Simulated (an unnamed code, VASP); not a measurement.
**Cross-check of Ni (Nickel) between VASP and the unnamed code**

One calculation is typed for both programs; each brings its own data sets. How far apart do they land? The cell is taken from a series of runs on this material, whose earlier steps may have relaxed, scaled, displaced or heated it; both programs get it as it stands.

Program: the unnamed code. Level of theory: plane waves, with VASP 6.6.1 beside it; PBE. Results are calculated unless marked as measured.

### 1. The structure

The structure is cubic, space group Fm-3m (No. 225). Conventional cell: a = 3.452 Å, b = 3.452 Å, c = 3.452 Å, α = 90.00°, β = 90.00°, γ = 90.00°. Nearest to Ni lie 12 Ni at 2.44 Å.

### 2. The unnamed code: single point, PBE, pair 1

The unnamed code runs on its default PAW (the set named soft_2) files.

A single point takes one fixed geometry, so differences don't come from the geometry; what else differs is listed under the comparison.

The input, input.yaml:

```yaml
crystal:
  lattice:
    - [0.0, 1.7259670505, 1.7259670505]
    - [1.7259670505, 0.0, 1.7259670505]
    - [1.7259670505, 1.7259670505, 0.0]
  atoms:
    - { symbol: Ni, position: [0.0, 0.0, 0.0], spin: 1.0 }
magnetization:
  spin_polarized: true
kpoints:
  mp_grid: { grid: [15, 15, 15] }
scf:
  occupations: { method: fermi_dirac, width: 0.05 }
hamiltonian:
  xc: pbe
  pseudopotentials: { kind: paw }
output:
  optics:
    e_range: [0, 14]
    de: 0.05
    sigma: 0.1
    drude_damping: 0.05
    nscf_kmesh: { grid: [22, 22, 22] }
    bands: { spectra_wanted_up_to: 14 }
```

Started as:

```sh
$ dft run input.yaml --threads 4 --pin off --max-ram 8192MiB --backend cpu --events-out ev --progress --plain --runs-dir out
```

Numbers of over 12 decimals in the logs are rounded to 6 here.

Log:

```text
Engine: dft, aarch64-unknown-linux-gnu
Pseudopotentials: kind: paw
Pseudopotential: Ni, paw, valence charge 18, recommended cutoff 420 eV (normal), Ni.paw
Functional definition: PBE
  parameter kappa = 0.804
  parameter beta = 0.066725
  exchange = pbe_x(kappa = kappa, mu = beta*pi^2/3)
  correlation = pbe_c(beta = beta)
Crystal: 1 atoms, lattice volume = 10.283 Å³
Basis set: ecut = 420 eV, 181 PW (Γ)
Bands: 14, of which v1, the nominal top of the filled ones, is band 9 counted from 1 (8 counted from 0)
Symmetry: 48 space group operations
Space group: Fm-3m (ITA 225), of the structure as read, at distance tolerance 2.2e-5 Å
Magnetic group: BNS 225.116 (UNI 1618), of the structure as read, at distance tolerance 2.2e-5 Å
k-points: 120 of 3375
Non-local potential: Ni, projectors of the file, l = 0: 3, l = 1: 2, l = 2: 3, l = 3: 1
PAW form: soft (Blöchl's): semilocal exchange-correlation on the pseudo side does not see the compensation charge
PAW one-centre angular grid: Ni, 590 points (default); XC on 64 Gauss nodes
Initial density: superposition of atomic densities (chi_scale 0.1, normalization cell)
Starting moments: Σ|m| = 1 μB on 1 of 1 site
Initial wavefunctions: pseudopotential atomic-orbital guess
Functional: x = pbe(κ = 0.804, μ = 0.219515), c = pbe(β = 0.066725)
SCF iter   1: F=—  HF=-5838.949428 eV  |F-HF|=—  |Δ(HF+E_count)|=         —  Δρ=6.20e-2 (↑6.20e-2 ↓6.06e-2)  dr2=8.86e-1  dr2_m=1.22e-2  M=0.804 μB ∫|m|=0.861 μB  β_m=0.30  ethr=3.10e-3  ⟨swp⟩=5.7  Hψ=17767  notcnv=0
Mixer restart at iter 1: flushing history
preconditioner: auto → none  [metal: Δε(μ)=0.007 eV  Ē_g=16.506 eV  σ=0.050 eV  W_gap=0.03  n_scr=0 (ndim 8)  ℏωp=36.6 eV  f_vac=0.000  D(μ)=1.72/eV (n_scr^D=26)]
SCF iter   2: F=—  HF=-5838.759947 eV  |F-HF|=—  |Δ(HF+E_count)|=   1.89e-1  Δρ=5.73e-2 (↑2.96e-2 ↓5.73e-2)  dr2=3.27e-1  dr2_m=3.26e-2  M=0.715 μB ∫|m|=0.774 μB  β_m=0.25  ethr=3.10e-3  ⟨swp⟩=2.7  Hψ=7306  notcnv=0  defer=78
SCF iter   3: F=—  HF=-5838.944786 eV  |F-HF|=—  |Δ(HF+E_count)|=   1.85e-1  Δρ=2.74e-2 (↑1.07e-2 ↓2.74e-2)  dr2=2.84e-2  dr2_m=2.11e-2  M=0.721 μB ∫|m|=0.784 μB  β_m=0.31  ethr=1.82e-3  ⟨swp⟩=2.5  Hψ=5781  notcnv=0  defer=78
SCF iter   4: F=—  HF=-5839.377843 eV  |F-HF|=—  |Δ(HF+E_count)|=   4.33e-1  Δρ=2.08e-2 (↑6.92e-3 ↓2.08e-2)  dr2=2.25e-2  dr2_m=1.05e-2  M=0.693 μB ∫|m|=0.762 μB  β_m=0.45  ethr=1.58e-4  ⟨swp⟩=2.3  Hψ=6202  notcnv=0  defer=79
SCF iter   5: F=—  HF=-5839.664671 eV  |F-HF|=—  |Δ(HF+E_count)|=   2.87e-1  Δρ=3.74e-3 (↑1.94e-3 ↓3.74e-3)  dr2=2.15e-4  dr2_m=5.85e-4  M=0.673 μB ∫|m|=0.750 μB  β_m=0.50  ethr=1.25e-4  ⟨swp⟩=2.5  Hψ=7173  notcnv=0  defer=91
SCF iter   6: F=—  HF=-5839.703370 eV  |F-HF|=—  |Δ(HF+E_count)|=   3.87e-2  Δρ=2.80e-3 (↑6.84e-4 ↓2.80e-3)  dr2=5.61e-4  dr2_m=1.78e-4  M=0.652 μB ∫|m|=0.735 μB  β_m=0.41  ethr=1.19e-6  ⟨swp⟩=2.1  Hψ=7513  notcnv=0  defer=98
SCF iter   7: F=—  HF=-5839.704724 eV  |F-HF|=—  |Δ(HF+E_count)|=   1.35e-3  Δρ=1.40e-3 (↑4.87e-4 ↓1.40e-3)  dr2=7.39e-5  dr2_m=7.71e-5  M=0.649 μB ∫|m|=0.733 μB  β_m=0.71  ethr=1.19e-6  ⟨swp⟩=2.1  Hψ=4620  notcnv=0  defer=98
SCF iter   8: F=—  HF=-5839.704969 eV  |F-HF|=—  |Δ(HF+E_count)|=   2.44e-4  Δρ=1.22e-3 (↑2.77e-4 ↓1.22e-3)  dr2=8.39e-5  dr2_m=4.23e-5  M=0.648 μB ∫|m|=0.732 μB  β_m=0.85  ethr=4.10e-7  ⟨swp⟩=1.0  Hψ=3390  notcnv=0  defer=98
SCF iter   9: F=—  HF=-5839.705087 eV  |F-HF|=—  |Δ(HF+E_count)|=   1.18e-4  Δρ=2.19e-4 (↑7.65e-5 ↓2.19e-4)  dr2=4.97e-6  dr2_m=6.12e-7  M=0.646 μB ∫|m|=0.730 μB  β_m=0.93  ethr=4.10e-7  ⟨swp⟩=2.2  Hψ=4813  notcnv=0  defer=98
SCF iter  10: F=—  HF=-5839.705090 eV  |F-HF|=—  |Δ(HF+E_count)|=   3.13e-6  Δρ=6.03e-6 (↑1.82e-6 ↓6.03e-6)  dr2=1.10e-9  dr2_m=1.30e-9  M=0.646 μB ∫|m|=0.730 μB  β_m=0.96  ethr=2.76e-8  ⟨swp⟩=2.4  Hψ=4752  notcnv=0  defer=98
SCF iter  11: F=—  HF=-5839.705090 eV  |F-HF|=—  |Δ(HF+E_count)|=   1.88e-8  Δρ=1.80e-6 (↑1.80e-6 ↓1.51e-6)  dr2=1.68e-11  dr2_m=2.49e-10  M=0.646 μB ∫|m|=0.730 μB  β_m=0.98  ethr=6.13e-12  ⟨swp⟩=2.2  Hψ=5777  notcnv=0  defer=98
SCF iter  12: F=—  HF=-5839.705090 eV  |F-HF|=—  |Δ(HF+E_count)|=  2.73e-10  Δρ=3.23e-6 (↑1.18e-6 ↓3.23e-6)  dr2=1.12e-9  dr2_m=1.19e-10  M=0.646 μB ∫|m|=0.731 μB  β_m=0.98  ethr=1.00e-12  ⟨swp⟩=2.0  Hψ=5480  notcnv=0  defer=98
SCF iter  13: F=—  HF=-5839.705090 eV  |F-HF|=—  |Δ(HF+E_count)|=  2.09e-11  Δρ=3.32e-7 (↑6.96e-8 ↓3.32e-7)  dr2=7.84e-12  dr2_m=2.13e-12  M=0.646 μB ∫|m|=0.731 μB  β_m=0.83  ethr=1.00e-12  ⟨swp⟩=2.2  Hψ=5409  notcnv=0  defer=98
SCF iter  14: F=-5839.705090 eV  HF=-5839.705090 eV  |F-HF|=1.82e-12  |Δ(HF+E_count)|=  3.64e-12  Δρ=5.21e-8 (↑2.92e-8 ↓5.21e-8)  dr2=4.07e-13  dr2_m=1.40e-14  M=0.646 μB ∫|m|=0.731 μB  ethr=1.00e-12  ⟨swp⟩=3.1  Hψ=9098  notcnv=0
SCF 1 converged in 14 iterations: F = -5839.705090 eV  dr2 = 4.07e-13
  greatest PAW one-centre occupation: 1.001 electrons in one spin orbital (limit 2), on the Ni atom at site 0 (counted from 0), in its partial waves of l = 1
NSCF: frozen V_eff on 328 k-points
output.optics: what the bands over the 16 summed would add to eps1, eps2 and the energy-loss function is held between a lower and an upper bound (6 Lanczos steps). eps1, eps2 and their loss function (loss_summed_bands) are given on every row as the summed bands alone make them. Along an axis, on a row where the two bounds hold the loss function to about 1 % of the greater of itself and 0.5 % of |1/eps|, its cell (loss_completed) is given, with the completed eps1 and eps2 that it is formed of (a cell that is left empty reads nan in the table and null in the record). The two bounds hold it so along every axis on all 280 rows up to 14.000 eV. [rest of the remark cut]
SCF converged after 14 iterations
Magnetization: 0.6465 μB (9.3232 up, 8.6768 down)
Absolute magnetization: 0.7313 μB (∫|ρ↑−ρ↓|, with the PAW one-centre terms)
Spin contamination: 0.0063 ħ² per cell (⟨S²⟩ above its minimum at these occupations)
Per-site moments (μB) at R_I (Å): [(0.682995, 1.006865)]
Free energy (F): -5839.705090 eV
Harris-Foulkes:  -5839.705090 eV  (|F-HF|=1.82e-12)
Internal energy: -5839.692168 eV  (E = F + TS)
E sigma→0 (E₀):  -5839.698629 eV
Entropy (-TS):   -0.012922 eV (-12.922 meV/atom)
Fermi energy:    19.511435 eV
--- Per-component energies (eV) ---
  E_band       = -262.818564
  E_kinetic    = 283.260286
  E_local      = -3343.241665  (includes V_loc(G=0)·N_el)
  E_nonlocal   = 634.948902
  E_hartree    = 1398.126552
  E_xc         = -85.401437
  E_vxc        = -110.167307  (∫ρ·V_xc dr)
  E_paw        = -1629.034432  (= ΣΔE_a)
  E_vpaw       = -523.872304  (= ΣTr[D̂ρ^β])
  E_aug_tail   = 0.000468  (compensation charges beyond the density's cutoff)
  E_ewald      = -3098.350841
  E_smearing   = -0.012922  (= −TS)
  E_closure    = -0.000000  (closes the sum)
  Σ components = -5839.705090   (vs F -5839.705090, Δ=0.00e0)
--- Band table (eV; the first three rows and the last of 240) ---
  k-point 0 ↑: bands = [... 5 lower, 16.8870, 16.8870, 16.8870, 18.1747, 18.1747, 43.4547, 47.8644, 47.8644, ... 1 higher]
  k-point 1 ↑: bands = [... 5 lower, 16.8374, 16.9293, 16.9293, 18.1565, 18.1565, 42.9193, 45.8224, 47.4374, ... 1 higher]
  k-point 2 ↑: bands = [... 5 lower, 16.7096, 17.0328, 17.0328, 18.1246, 18.1246, 40.3934, 44.5960, 46.7067, ... 1 higher]
  k-point 119 ↓: bands = [... 5 lower, 16.6132, 16.9714, 18.6929, 19.9123, 27.2770, 27.4928, 30.2949, 31.8610, ... 1 higher]
```

Run time: 44 s. Hardware: 4 threads of Arm Neoverse N1, shared host; peak memory 1.2 GiB.

### 3. VASP: single point, PBE, pair 1

The same cell, functional, mesh and smearing now go to VASP, with its own data sets.

Lines of VASP's logs that name or quote its potential files are left out.

The input, INCAR:

```
SYSTEM = Ni
PREC = Accurate
ENCUT = 520
EDIFF = 1E-06
NELM = 200
ISMEAR = -1
SIGMA = 0.05
LREAL = .FALSE.
ALGO = Normal
GGA = PE
NBANDS = 12
ISPIN = 2
MAGMOM = 0.68
LASPH = .TRUE.
LMAXMIX = 4
LORBIT = 11
LWAVE = .FALSE.
LCHARG = .FALSE.
ISIF = 2
GGA_COMPAT = .FALSE.
KPAR = 2
```

The input, POSCAR:

```
Ni
1.0
    0.0000000000      1.7259670505      1.7259670505
    1.7259670505      0.0000000000      1.7259670505
    1.7259670505      1.7259670505      0.0000000000
Ni
1
Direct
    0.0000000000      0.0000000000      0.0000000000
```

The input, KPOINTS:

```
Automatic mesh
0
Gamma
15 15 15
0 0 0
```

Potentials, in the order of the species: Ni (PBE family, release 64).

Started as:

```sh
$ mpirun -np 2 vasp_std
```

Log:

```text
[banner, memory and clock lines left out]
running    2 mpi-ranks, on    1 nodes
 distrk:  each k-point on    1 cores,    2 groups
 distr:  one band on    1 cores,    1 groups

 POSCAR found type information on POSCAR Ni
 POSCAR found :  1 types and       1 ions
 LDA part: xc-table for (Slater+PW92), standard interpolation
 POSCAR, INCAR and KPOINTS ok, starting setup
 FFT: planning ... GRIDC
 FFT: planning ... GRID_SOFT
 FFT: planning ... GRID
 WAVECAR not read
 entering main loop
       N       E                     dE             d eps       ncg     rms          rms(c)
DAV:   1     0.309280173644E+02    0.30928E+02   -0.45616E+03  6004   0.109E+03
DAV:   2    -0.531436304596E+01   -0.36242E+02   -0.34061E+02  6088   0.174E+02
DAV:   3    -0.647055759317E+01   -0.11562E+01   -0.11434E+01  6612   0.338E+01
DAV:   4    -0.647975785691E+01   -0.92003E-02   -0.91981E-02  6620   0.271E+00
DAV:   5    -0.647992865587E+01   -0.17080E-03   -0.17079E-03  6848   0.358E-01    0.105E+01
DAV:   6    -0.574090109118E+01    0.73903E+00   -0.13151E+01  7404   0.487E+01    0.553E+00
DAV:   7    -0.547550819759E+01    0.26539E+00   -0.20178E+00  7260   0.179E+01    0.215E+00
DAV:   8    -0.545774108904E+01    0.17767E-01   -0.22060E-02  7856   0.136E+00    0.100E+00
DAV:   9    -0.545548704596E+01    0.22540E-02   -0.16255E-03  8772   0.315E-01    0.261E-01
DAV:  10    -0.545510405731E+01    0.38299E-03   -0.33804E-04  8648   0.117E-01    0.375E-02
DAV:  11    -0.545509314586E+01    0.10911E-04   -0.43451E-05  7516   0.655E-02    0.316E-02
DAV:  12    -0.545509440210E+01   -0.12562E-05   -0.16681E-06  4600   0.131E-02    0.727E-03
DAV:  13    -0.545509441331E+01   -0.11216E-07   -0.47337E-07  3448   0.793E-03
   1 F= -.54550944E+01 E0= -.54485052E+01  d E =-.131784E-01  mag=     0.6325
```

OUTCAR, selected parts (step 3):

```text
ion  position               nearest neighbor table
   1  0.000  0.000  0.000-

  LATTYP: Found a face centered cubic cell.
 ALAT       =     3.4519341010

 Subroutine GETGRP returns: Found 48 space group operations
 (whereof 48 operations were pure point group operations)

The static configuration has the point symmetry O_h .

 Found    120 irreducible k-points:

   k-points           NKPTS =    120   k-points in BZ     NKDIM =    120   number of bands    NBANDS=     12

   dimension x,y,z NGX =    18 NGY =   18 NGZ =   18
   dimension x,y,z NGXF=    36 NGYF=   36 NGZF=   36

   ENCUT  =  520.0 eV  38.22 Ry    6.18 a.u.   4.54  4.54  4.54*2*pi/ulx,y,z

   NELECT =      10.0000    total number of electrons

 k-points in reciprocal lattice and weights: Automatic mesh
   0.00000000  0.00000000  0.00000000       0.000
   0.06666667  0.00000000  0.00000000       0.002
   0.13333333  0.00000000  0.00000000       0.002
   0.20000000  0.00000000  0.00000000       0.002
   0.26666667  0.00000000  0.00000000       0.002
   0.33333333  0.00000000  0.00000000       0.002
   0.40000000  0.00000000  0.00000000       0.002
   0.46666667  0.00000000  0.00000000       0.002
   0.06666667  0.06666667  0.00000000       0.002
[...]
-0.33333333  0.46666667  0.20000000       0.007
  -0.26666667  0.46666667  0.20000000       0.007

 average (electrostatic) potential at core
       1 -81.2803

 E-fermi :  10.1959

 spin component 1
 k-point     1 :       0.0000    0.0000    0.0000
  band No.  band energies     occupation
    ...
      2       7.6109      1.00000
      3       7.6109      1.00000
      4       7.6109      1.00000
      5       8.8831      1.00000
      6       8.8831      1.00000
      7      34.4005      0.00000
      8      38.7060      0.00000
      9      38.7060      0.00000
     10      38.7060      0.00000
     11      41.8493      0.00000
    ...

 k-point     2 :       0.0667    0.0000    0.0000
  band No.  band energies     occupation
    ...
      2       7.5619      1.00000
      3       7.6526      1.00000
      4       7.6526      1.00000
      5       8.8651      1.00000
      6       8.8651      1.00000
      7      33.8633      0.00000
      8      36.6974      0.00000
      9      38.3251      0.00000
     10      38.3251      0.00000
     11      42.4191      0.00000
    ...

 k-point     3 :       0.1333    0.0000    0.0000
  band No.  band energies     occupation
    ...
      2       7.4360      1.00000
      3       7.7550      1.00000
      4       7.7550      1.00000
      5       8.8335      1.00000
      6       8.8335      1.00000
      7      31.2700      0.00000
      8      35.5103      0.00000
      9      37.6308      0.00000
     10      37.6308      0.00000
     11      42.8525      0.00000
    ...

 k-point     4 :       0.2000    0.0000    0.0000
  band No.  band energies     occupation
    ...
      2       7.2982      1.00000
      3       7.8456      1.00000
      4       7.8456      1.00000
      5       8.8569      1.00000
      6       8.8569      1.00000
      7      27.7967      0.00000
      8      35.0102      0.00000
      9      36.9960      0.00000
     10      36.9960      0.00000
     11      42.9463      0.00000
    ...

 k-point     5 :       0.2667    0.0000    0.0000
  band No.  band energies     occupation
    ...
      2       7.2767      1.00000
      3       7.8458      1.00000
      4       7.8458      1.00000
      5       9.0027      1.00000
      6       9.0027      1.00000
      7      24.3715      0.00000
      8      34.3950      0.00000
      9      36.5063      0.00000
     10      36.5063      0.00000
     11      41.8963      0.00000
    ...

 k-point     6 :       0.3333    0.0000    0.0000
  band No.  band energies     occupation
    ...
      2       7.6205      1.00000
      3       7.7701      1.00000
      4       7.7701      1.00000
      5       9.2340      1.00000
      6       9.2340      1.00000
      7      21.1922      0.00000
      8      33.7324      0.00000
      9      36.1687      0.00000
     10      36.1687      0.00000
     11      40.4538      0.00000
    ...

  Total        0.8359818      0.8359818      0.8359818     -0.0000000      0.0000000      0.0000000
  in kB      130.2506499    130.2506499    130.2506499     -0.0000000      0.0000000      0.0000000
  external PRESSURE =     130.2506499 kB  Pullay stress =       0.0000000 kB

  energy-cutoff  :      520.00
  volume of cell :       10.28
      direct lattice vectors                 reciprocal lattice vectors
     0.000000000  1.725967050  1.725967050    -0.289692668  0.289692668  0.289692668
     1.725967050  0.000000000  1.725967050     0.289692668 -0.289692668  0.289692668
     1.725967050  1.725967050  0.000000000     0.289692668  0.289692668 -0.289692668

 POSITION                                       TOTAL-FORCE (eV/Angst)
 -----------------------------------------------------------------------------------
      0.00000      0.00000      0.00000         0.000000      0.000000      0.000000
 -----------------------------------------------------------------------------------
    total drift:                                0.000000     -0.000000      0.000000

  FREE ENERGIE OF THE ION-ELECTRON SYSTEM (eV)
  ---------------------------------------------------
  free  energy   TOTEN  =        -5.4550944133 eV

  energy  without entropy=       -5.4419159702  energy(sigma->0) =       -5.44850519

 total charge
# of ion       s       p       d       tot
------------------------------------------
    1        0.523   0.551   8.342   9.416

 magnetization (x)
# of ion       s       p       d       tot
------------------------------------------
    1       -0.006  -0.026   0.671   0.639

[... 6 further parts left out ...]
```

The cell holds one magnetic atom, so no antiferromagnetic order fits into it.

### 4. Differences

Known differences besides the potentials themselves: VASP starts from the moments at which the unnamed code ended; the data sets hold 18 valence electrons in the unnamed code (on its default PAW (the set named soft_2) files) and 10 in VASP; the cutoff is 420 eV in the unnamed code and 520 eV in VASP; site moments are counted in spheres of each program's own size. Total energies have different zeros and are not compared.

Both answers:

| quantity | unnamed code | VASP | difference |
| --- | --- | --- | --- |
| total moment (μB) | 0.65 | 0.63 | +0.01 |
| moment on Ni1 (μB) | 0.68 | 0.64 | +0.04 |

### 5. The unnamed code: single point, PBE, pair 2

A single point takes one fixed geometry, so differences don't come from the geometry; what else differs is listed under the comparison. The cell compared in this pair holds 10.50 Å³, against 10.28 Å³ for the pair before.

The cell is taken from a series of runs on this material, whose earlier steps may have relaxed, scaled, displaced or heated it; both programs get it as it stands.

Changes to input.yaml since step 2:

```diff
@@ -2,5 +2,5 @@
   lattice:
-    - [0.0, 1.7259670505, 1.7259670505]
-    - [1.7259670505, 0.0, 1.7259670505]
-    - [1.7259670505, 1.7259670505, 0.0]
+    - [0.0, 1.7381221485, 1.7381221485]
+    - [1.7381221485, 0.0, 1.7381221485]
+    - [1.7381221485, 1.7381221485, 0.0]
   atoms:
```

Started as:

```sh
$ dft run input.yaml --threads 4 --pin off --max-ram 8192MiB --backend cpu --events-out ev --progress --plain --runs-dir out
```

Log:

```text
[...]
Crystal: 1 atoms, lattice volume = 10.502 Å³
Basis set: ecut = 420 eV, 181 PW (Γ)
Bands: 14, of which v1, the nominal top of the filled ones, is band 9 counted from 1 (8 counted from 0)
Symmetry: 48 space group operations
[...]
k-points: 120 of 3375
[...]
Starting moments: Σ|m| = 1 μB on 1 of 1 site
[...]
k-point 0 ↑: bands = [... 5 lower, 16.4374, 16.4374, 16.4374, 17.6890, 17.6890, 42.7814, 47.0258, 47.0258, ... 1 higher]
  k-point 1 ↑: bands = [... 5 lower, 16.3896, 16.4784, 16.4784, 17.6715, 17.6715, 42.2195, 45.0170, 46.5898, ... 1 higher]
  k-point 2 ↑: bands = [... 5 lower, 16.2664, 16.5788, 16.5788, 17.6408, 17.6408, 39.6404, 43.8661, 45.8502, ... 1 higher]
  k-point 119 ↓: bands = [... 5 lower, 16.1983, 16.5463, 18.2142, 19.3995, 26.6490, 26.8589, 29.6190, 31.1265, ... 1 higher]
[key lines of the parts left out:]
SCF converged after 13 iterations
Magnetization: 0.6507 μB (9.3253 up, 8.6747 down)
Free energy (F): -5839.719658 eV
Fermi energy:    19.007959 eV
```

Run time: 45 s. Hardware: 4 threads of Arm Neoverse N1, shared host; peak memory 1.2 GiB.

(Continued in part 2 of 2.)

[Lines on the potential files, build, host, timing and source positions are cut from VASP's logs without a mark.]

[Logs are printed without paths, hosts, clocks, repeated set-up lines and the standing remarks that a program may print on its own settings, such as how far it seeks lower states.]

[Hosts, paths, dates, database ids (printed as entryN), source tags and the programs' standing remarks are cut or masked in the printed files.]

[VASP runs that did not converge can be left out without a line of their own.]
